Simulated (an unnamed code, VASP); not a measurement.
# ZrO2 in two plane-wave programs, part 2 of 2

One calculation is typed for both programs; each brings its own data sets. How far apart do they land? The structure shown is the end of the unnamed-code relaxation below.

VASP 6.6.1 and the unnamed code.

So far: Starting point; the unnamed code: relaxation, PBEsol.

### 3. VASP: single point, PBEsol, pair 1

Level of this step: PBEsol; plane waves and PAW (Zr_sv, O) (VASP).

The same cell, functional, mesh and smearing now go to VASP, with its own data sets.

Lines of VASP's logs that name or quote its potential files are left out.

File INCAR:

```
SYSTEM = ZrO2
PREC = Accurate
ENCUT = 600
EDIFF = 1E-06
NELM = 120
ISMEAR = -1
SIGMA = 0.02
LREAL = .FALSE.
ALGO = Normal
GGA = PS
NBANDS = 60
LASPH = .TRUE.
LORBIT = 11
LWAVE = .FALSE.
LCHARG = .FALSE.
ISIF = 2
GGA_COMPAT = .FALSE.
EFERMI = MIDGAP
KPAR = 2
```

File POSCAR:

```
ZrO2
1.0
    4.9837035452      0.0000000000      0.0756906615
    0.0000000000      5.2090200314      0.0000000000
   -0.7473573496      0.0000000000      5.0139309035
Zr O
4 8
Direct
    0.2765951579      0.0390811279      0.2133029641
    0.7234048421      0.5390811279      0.2866970359
    0.7234048421      0.9609188721      0.7866970359
    0.2765951579      0.4609188721      0.7133029641
    0.0919018379      0.3749701228      0.3074414571
    0.9080981621      0.8749701228      0.1925585429
    0.9080981621      0.6250298772      0.6925585429
    0.0919018379      0.1250298772      0.8074414571
    0.4439778591      0.7612780586      0.4883593066
    0.5560221409      0.2612780586      0.0116406934
    0.5560221409      0.2387219414      0.5116406934
    0.4439778591      0.7387219414      0.9883593066
```

File KPOINTS:

```
Automatic mesh
0
Gamma
6 6 6
0 0 0
```

Potentials, in the order of the species: Zr_sv and O (PBE family, release 64).

On the command line:

```bash
$ mpirun -np 2 vasp_std
```

Numbers of over 12 decimals in the logs are rounded to 6 here.

The log of the run:

```text
[banner, memory and clock lines left out]
running    2 mpi-ranks, on    1 nodes
 distrk:  each k-point on    1 cores,    2 groups
 distr:  one band on    1 cores,    1 groups

 POSCAR found type information on POSCAR ZrO
 POSCAR found :  2 types and      12 ions
|                                                                             |
|               ----> ADVICE to this user running VASP <----                  |
|                                                                             |
|     You enforced a specific xc type in the INCAR file but a different       |
|     [... a line on the potential file left out ...]
|     I HOPE YOU KNOW WHAT YOU ARE DOING!                                     |
|                                                                             |

 LDA part: xc-table for (Slater+PW92), standard interpolation
 POSCAR, INCAR and KPOINTS ok, starting setup
 FFT: planning ... GRIDC
 FFT: planning ... GRID_SOFT
 FFT: planning ... GRID
 WAVECAR not read
 entering main loop
       N       E                     dE             d eps       ncg     rms          rms(c)
DAV:   1     0.102554081563E+04    0.10255E+04   -0.58691E+04  9600   0.184E+03
DAV:   2    -0.517114489175E+02   -0.10773E+04   -0.10347E+04 11428   0.492E+02
DAV:   3    -0.135094669240E+03   -0.83383E+02   -0.82871E+02 12820   0.131E+02
DAV:   4    -0.140999812536E+03   -0.59051E+01   -0.58988E+01 15184   0.275E+01
DAV:   5    -0.141247860717E+03   -0.24805E+00   -0.24802E+00 12284   0.451E+00    0.585E+01
DAV:   6    -0.119995568663E+03    0.21252E+02   -0.10629E+02 12188   0.480E+01    0.256E+01
DAV:   7    -0.120042930744E+03   -0.47362E-01   -0.78612E+00 13512   0.113E+01    0.146E+01
DAV:   8    -0.119985908025E+03    0.57023E-01   -0.80234E-01 11344   0.455E+00    0.136E+00
DAV:   9    -0.119972767331E+03    0.13141E-01   -0.18870E-01 11832   0.171E+00    0.850E-01
DAV:  10    -0.119972179311E+03    0.58802E-03   -0.24477E-02 11596   0.878E-01    0.452E-01
DAV:  11    -0.119972655521E+03   -0.47621E-03   -0.21516E-03 12416   0.249E-01    0.528E-02
DAV:  12    -0.119972654782E+03    0.73926E-06   -0.47461E-04 11728   0.106E-01    0.739E-02
DAV:  13    -0.119972633463E+03    0.21318E-04   -0.22877E-04 10848   0.780E-02    0.350E-02
DAV:  14    -0.119972629201E+03    0.42618E-05   -0.32089E-05 11104   0.298E-02    0.471E-03
DAV:  15    -0.119972629749E+03   -0.54765E-06   -0.17881E-06  7488   0.705E-03
   1 F= -.11997263E+03 E0= -.11997263E+03  d E =0.000000E+00
```

From OUTCAR (step 3):

```text
ion  position               nearest neighbor table
   1  0.277  0.039  0.213-   6 2.02   5 2.06   9 2.10  12 2.17  10 2.17  11 2.18   8 2.19   3 3.30
                             3 3.33   4 3.35   4 3.35   2 3.41   2 3.41   3 3.44   2 3.85   2 3.85
   2  0.723  0.539  0.287-   5 2.02   6 2.06  10 2.10  11 2.17   9 2.17  12 2.18   7 2.19   4 3.30
                             4 3.33   3 3.35   3 3.35   1 3.41   1 3.41   4 3.44   1 3.85   1 3.85
   3  0.723  0.961  0.787-   8 2.02   7 2.06  11 2.10  10 2.17  12 2.17   9 2.18   6 2.19   1 3.30
                             1 3.33   2 3.35   2 3.35   4 3.41   4 3.41   1 3.44   4 3.85   4 3.85
   4  0.277  0.461  0.713-   7 2.02   8 2.06  12 2.10   9 2.17  11 2.17  10 2.18   5 2.19   2 3.30
                             2 3.33   1 3.35   1 3.35   3 3.41   3 3.41   2 3.44   3 3.85   3 3.85
   5  0.092  0.375  0.307-   2 2.02   1 2.06   4 2.19
   6  0.908  0.875  0.193-   1 2.02   2 2.06   3 2.19
   7  0.908  0.625  0.693-   4 2.02   3 2.06   2 2.19
   8  0.092  0.125  0.807-   3 2.02   4 2.06   1 2.19
   9  0.444  0.761  0.488-   1 2.10   4 2.17   2 2.17   3 2.18
  10  0.556  0.261  0.012-   2 2.10   3 2.17   1 2.17   4 2.18
  11  0.556  0.239  0.512-   3 2.10   2 2.17   4 2.17   1 2.18
  12  0.444  0.739  0.988-   4 2.10   1 2.17   3 2.17   2 2.18

  LATTYP: Found a simple monoclinic cell.
 ALAT       =     4.9842782931
 B/A-ratio  =     1.0450901264
 C/A-ratio  =     1.0170627985
 COS(beta)  =    -0.1323904733

 Subroutine GETGRP returns: Found  4 space group operations
 (whereof  2 operations were pure point group operations)

The static configuration has the point symmetry S_2 .
 The point group associated with its full space group is C_2h.

 Found     80 irreducible k-points:

   k-points           NKPTS =     80   k-points in BZ     NKDIM =     80   number of bands    NBANDS=     60

   dimension x,y,z NGX =    40 NGY =   42 NGZ =   40
   dimension x,y,z NGXF=    80 NGYF=   84 NGZF=   80

   ENCUT  =  600.0 eV  44.10 Ry    6.64 a.u.   9.95 10.40 10.12*2*pi/ulx,y,z

   NELECT =      96.0000    total number of electrons

 k-points in reciprocal lattice and weights: Automatic mesh
   0.00000000  0.00000000  0.00000000       0.005
   0.16666667  0.00000000  0.00000000       0.009
   0.33333333  0.00000000  0.00000000       0.009
   0.50000000  0.00000000  0.00000000       0.005
   0.00000000  0.16666667  0.00000000       0.009
   0.16666667  0.16666667  0.00000000       0.019
   0.33333333  0.16666667  0.00000000       0.019
   0.50000000  0.16666667  0.00000000       0.009
   0.00000000  0.33333333  0.00000000       0.009
[...]
0.33333333  0.50000000  0.50000000       0.009
   0.50000000  0.50000000  0.50000000       0.005

 average (electrostatic) potential at core
       1 -75.2019       2 -75.2019       3 -75.2019       4 -75.2019       5 -66.6102
       6 -66.6102       7 -66.6102       8 -66.6102       9 -67.0501      10 -67.0501
      11 -67.0501      12 -67.0501

 E-fermi :   8.4830

 k-point     1 :       0.0000    0.0000    0.0000
  band No.  band energies     occupation
    ...
     44       5.7009      2.00000
     45       5.8206      2.00000
     46       6.2728      2.00000
     47       6.2930      2.00000
     48       6.4089      2.00000
     49      10.5571      0.00000
     50      11.3547      0.00000
     51      11.6778      0.00000
     52      11.6893      0.00000
     53      11.7512      0.00000
    ...

 k-point     2 :       0.1667    0.0000    0.0000
  band No.  band energies     occupation
    ...
     44       5.6956      2.00000
     45       5.8070      2.00000
     46       6.2111      2.00000
     47       6.2152      2.00000
     48       6.2831      2.00000
     49      10.6968      0.00000
     50      11.1752      0.00000
     51      11.4003      0.00000
     52      11.6480      0.00000
     53      11.9977      0.00000
    ...

 k-point     3 :       0.3333    0.0000    0.0000
  band No.  band energies     occupation
    ...
     44       5.7567      2.00000
     45       5.8612      2.00000
     46       6.1520      2.00000
     47       6.2238      2.00000
     48       6.2542      2.00000
     49      10.7321      0.00000
     50      11.0053      0.00000
     51      11.4996      0.00000
     52      11.5942      0.00000
     53      12.0304      0.00000
    ...

  Total        8.5302300      8.4815000      8.3581708      0.0000000      0.0000000      0.0687318
  in kB      104.7617399    104.1632757    102.6486401      0.0000000      0.0000000      0.8441116
  external PRESSURE =     103.8578852 kB  Pullay stress =       0.0000000 kB

  energy-cutoff  :      600.00
  volume of cell :      130.46
      direct lattice vectors                 reciprocal lattice vectors
     4.983703545  0.000000000  0.075690662     0.200200773  0.000000000  0.029841161
     0.000000000  5.209020031  0.000000000     0.000000000  0.191974689  0.000000000
    -0.747357350  0.000000000  5.013930904    -0.003022245  0.000000000  0.198993828

 POSITION                                       TOTAL-FORCE (eV/Angst)
 -----------------------------------------------------------------------------------
      1.21905      0.20357      1.09042         0.025248     -0.005518      0.002920
      3.39097      2.80808      1.49223        -0.025248     -0.005518     -0.002920
      3.01729      5.00545      3.99920        -0.025248      0.005518     -0.002920
      0.84538      2.40094      3.59739         0.025248      0.005518      0.002920
      0.22824      1.95323      1.54845         0.021579      0.001692     -0.006691
      4.38178      4.55774      1.03421        -0.021579      0.001692      0.006691
      4.00810      3.25579      3.54118        -0.021579     -0.001692      0.006691
     -0.14544      0.65128      4.05541         0.021579     -0.001692     -0.006691
      1.84768      3.96551      2.48220        -0.009470     -0.002734      0.006134
      2.76235      1.36100      0.10045         0.009470     -0.002734     -0.006134
      2.38867      1.24351      2.60742         0.009470      0.002734     -0.006134
      1.47400      3.84802      4.98917        -0.009470      0.002734      0.006134
 -----------------------------------------------------------------------------------
    total drift:                                0.000000      0.000000      0.000000

  FREE ENERGIE OF THE ION-ELECTRON SYSTEM (eV)
  ---------------------------------------------------
  free  energy   TOTEN  =      -119.9726297491 eV

  energy  without entropy=     -119.9726297491  energy(sigma->0) =     -119.97262975

 total charge
# of ion       s       p       d       tot
------------------------------------------
    1        2.193   6.076   1.481   9.749
    2        2.193   6.076   1.481   9.749
    3        2.193   6.076   1.481   9.749
    4        2.193   6.076   1.481   9.749
    5        1.560   3.525   0.000   5.085
    6        1.560   3.525   0.000   5.085
    7        1.560   3.525   0.000   5.085
    8        1.560   3.525   0.000   5.085
    9        1.556   3.549   0.000   5.105
   10        1.556   3.549   0.000   5.105
   11        1.556   3.549   0.000   5.105
   12        1.556   3.549   0.000   5.105
--------------------------------------------------
tot         21.236  52.597   5.924  79.758

[... 3 further parts left out ...]
```

The run ends at a pressure of 10.39 GPa, with forces up to 0.026 eV/Å.

### 4. Side by side

Known differences besides the potentials themselves: the unnamed code makes its cores anew for this functional, VASP keeps those of its PBE data sets; the unnamed code's pressure holds a Pulay correction, VASP's none. Total energies have different zeros and are not compared.

Compared:

```csv
quantity,unnamed code,VASP,difference
pressure (GPa),10.00,10.39,-0.39
gap on the k mesh (eV),4.158,4.148,+0.009
```

The largest component of a force difference here is 25 meV/Å. A gap on the mesh is an upper bound, since the band edges may lie between its points.

### 5. The unnamed code: relaxation, PBEsol

This run makes the geometry at which the two programs are then compared. The cell compared in this pair holds 122.44 Å³, against 130.46 Å³ for the pair before.

The structure compared here is the end of the unnamed-code relaxation.

File input.yaml:

```yaml
crystal:
  lattice:
    - [5.1278250281, 0.0, -0.0175184013]
    - [0.0, 5.2114257697, 0.0]
    - [-0.8659381819, 0.0, 5.2242298354]
  atoms:
    - { symbol: Zr, position: [0.2771570429, 0.0432543277, 0.209462043] }
    - { symbol: Zr, position: [0.7228429571, 0.5432543277, 0.290537957] }
    - { symbol: Zr, position: [0.7228429571, 0.9567456723, 0.790537957] }
    - { symbol: Zr, position: [0.2771570429, 0.4567456723, 0.709462043] }
    - { symbol: O, position: [0.0700269596, 0.3365514602, 0.3412730398] }
    - { symbol: O, position: [0.9299730404, 0.8365514602, 0.1587269602] }
    - { symbol: O, position: [0.9299730404, 0.6634485398, 0.6587269602] }
    - { symbol: O, position: [0.0700269596, 0.1634485398, 0.8412730398] }
    - { symbol: O, position: [0.4486463157, 0.757720988, 0.479541786] }
    - { symbol: O, position: [0.5513536843, 0.257720988, 0.020458214] }
    - { symbol: O, position: [0.5513536843, 0.242279012, 0.520458214] }
    - { symbol: O, position: [0.4486463157, 0.742279012, 0.979541786] }
kpoints:
  mp_grid: { grid: [6, 6, 6] }
scf:
  occupations: { method: fermi_dirac, width: 0.02 }
hamiltonian:
  xc: pbesol
  pseudopotentials: { kind: paw, paw: { folder: soft_1 }, xc_functional: pbe }
basis:
  ecutwfc: 600
output:
  forces: true
  stress: true
relax:
  f_tol: 0.005
  max_steps: 70
  cell: { stress_tol: 0.02, p_target: 20 }
```

On the command line:

```bash
$ dft run input.yaml --threads 4 --pin off --max-ram 10240MiB --backend cpu --events-out ev --progress --plain --runs-dir out
```

The log of the run:

```text
[...]
Crystal: 12 atoms, lattice volume = 139.529 Å³
Basis set: ecut = 600 eV, 4651 PW (Γ), exchange–correlation on 90×90×90 points (8 copies of the dense FFT grid, shifted against one another)
Bands: 60, of which v1, the nominal top of the filled ones, is band 48 counted from 1 (47 counted from 0)
Symmetry: 4 space group operations
[...]
k-points: 80 of 216
[...]
- { symbol: O, position: [0.107523, 0.396544, 0.282179] }
    - { symbol: O, position: [0.892477, 0.896544, 0.217821] }
    - { symbol: O, position: [0.892477, 0.603456, 0.717821] }
    - { symbol: O, position: [0.107523, 0.103456, 0.782179] }
    - { symbol: O, position: [0.444702, 0.759893, 0.494570] }
    - { symbol: O, position: [0.555298, 0.259893, 0.00542977] }
    - { symbol: O, position: [0.555298, 0.240107, 0.505430] }
    - { symbol: O, position: [0.444702, 0.740107, 0.994570] }
[key lines of the parts left out:]
SCF converged after 6 iterations
Free energy (F): -21022.217336 eV
Fermi energy:    14.759893 eV
P = ⅓ Tr σ = 20.0040 GPa (200.040 kbar)
```

Together with a second run for the bands (not shown), it took 3.1 min on 4 threads of Arm Neoverse V1, shared host.

### 6. VASP: single point, PBEsol, pair 2

The same cell, functional, mesh and smearing now go to VASP, with its own data sets.

INCAR is that of step 3.

File POSCAR:

```
ZrO2
1.0
    4.8983868844      0.0000000000      0.2082483934
    0.0000000000      5.1862105902      0.0000000000
   -0.5986498584      0.0000000000      4.7944464062
Zr O
4 8
Direct
    0.2722518846      0.0351574068      0.2243729443
    0.7277481154      0.5351574068      0.2756270557
    0.7277481154      0.9648425932      0.7756270557
    0.2722518846      0.4648425932      0.7243729443
    0.1075227404      0.3965435650      0.2821794059
    0.8924772596      0.8965435650      0.2178205941
    0.8924772596      0.6034564350      0.7178205941
    0.1075227404      0.1034564350      0.7821794059
    0.4447019863      0.7598934546      0.4945702348
    0.5552980137      0.2598934546      0.0054297652
    0.5552980137      0.2401065454      0.5054297652
    0.4447019863      0.7401065454      0.9945702348
```

KPOINTS is that of step 3.

On the command line:

```bash
$ mpirun -np 2 vasp_std
```

The log of the run:

```text
[banner, memory and clock lines left out]
running    2 mpi-ranks, on    1 nodes
[...]
[... a notice as in an earlier step ...]

 LDA part: xc-table for (Slater+PW92), standard interpolation
 POSCAR, INCAR and KPOINTS ok, starting setup
[...]
entering main loop
       N       E                     dE             d eps       ncg     rms          rms(c)
DAV:   1     0.103094864274E+04    0.10309E+04   -0.59007E+04  9600   0.185E+03
DAV:   2    -0.500423929647E+02   -0.10810E+04   -0.10350E+04 11288   0.498E+02
DAV:   3    -0.134245694785E+03   -0.84203E+02   -0.83699E+02 12716   0.132E+02
DAV:   4    -0.140027751969E+03   -0.57821E+01   -0.57753E+01 15072   0.273E+01
[...]
DAV:  13    -0.119199533626E+03   -0.36807E-06   -0.64358E-05 11968   0.412E-02    0.281E-02
DAV:  14    -0.119199529620E+03    0.40057E-05   -0.25118E-05 10856   0.238E-02    0.317E-03
DAV:  15    -0.119199529881E+03   -0.26065E-06   -0.10022E-06  6200   0.580E-03
   1 F= -.11919953E+03 E0= -.11919953E+03  d E =0.000000E+00
```

Parts of OUTCAR (step 6):

```text
  Total       15.7896679     15.7230290     15.4884034      0.0000000      0.0000000      0.0797700
  in kB      206.6058293    205.7338671    202.6638213      0.0000000      0.0000000      1.0437811
  external PRESSURE =     205.0011725 kB  Pullay stress =       0.0000000 kB

 POSITION                                       TOTAL-FORCE (eV/Angst)
 -----------------------------------------------------------------------------------
      1.19927      0.18233      1.13244         0.022435      0.001904      0.000673
      3.39979      2.77544      1.47303        -0.022435      0.001904     -0.000673
      3.10046      5.00388      3.87025        -0.022435     -0.001904     -0.000673
      0.89995      2.41077      3.52966         0.022435     -0.001904      0.000673
      0.35776      2.05656      1.37529         0.035266      0.004166     -0.004584
      4.24130      4.64966      1.23019        -0.035266      0.004166      0.004584
      3.94198      3.12965      3.62741        -0.035266     -0.004166      0.004584
      0.05844      0.53655      3.77251         0.035266     -0.004166     -0.004584
      1.88225      3.94097      2.46380        -0.007150     -0.004466      0.004670
      2.71681      1.34786      0.14167         0.007150     -0.004466     -0.004670
      2.41749      1.24524      2.53890         0.007150      0.004466     -0.004670
      1.58292      3.83835      4.86102        -0.007150      0.004466      0.004670
 -----------------------------------------------------------------------------------
    total drift:                                0.000000      0.000000     -0.000000

  FREE ENERGIE OF THE ION-ELECTRON SYSTEM (eV)
  ---------------------------------------------------
  free  energy   TOTEN  =      -119.1995298807 eV

  energy  without entropy=     -119.1995298807  energy(sigma->0) =     -119.19952988

[... 1 part as in an earlier step ...]

[... 2 further parts left out ...]
[key lines of the parts left out:]
E-fermi :   9.4875
```

The run ends at a pressure of 20.50 GPa, with forces up to 0.036 eV/Å.

### 7. Comparison

Both answers:

```
              quantity  unnamed  VASP  difference
        pressure (GPa)   20.00  20.50       -0.50
gap on the k mesh (eV)   4.169  4.156      +0.013
```

The largest component of a force difference here is 35 meV/Å. A gap on the mesh is an upper bound, since the band edges may lie between its points.

### 8. Results

```
r.m.s. force difference (single point, PBEsol, pair 1) : 12 meV/Å
r.m.s. force difference (single point, PBEsol, pair 2) : 14 meV/Å
```

The r.m.s. force difference is 14 meV/Å (single point, PBEsol, pair 2), beyond the 12 meV/Å picked in this series as the mark of a large difference. What causes the difference of the single point, PBEsol, pair 1 pair stays open here. What causes the difference of the single point, PBEsol, pair 2 pair stays open here. Such differences can come from data sets, numerical settings and the points named under the comparisons, not from the functional's error against experiment.

[Lines on the potential files, build, host, timing and source positions are cut from VASP's logs without a mark.]

[Logs are printed without paths, hosts, clocks, repeated set-up lines and the standing remarks that a program may print on its own settings, such as how far it seeks lower states.]

[Hosts, paths, dates, database ids (printed as entryN), source tags and the programs' standing remarks are cut or masked in the printed files.]

[VASP runs that did not converge can be left out without a line of their own.]
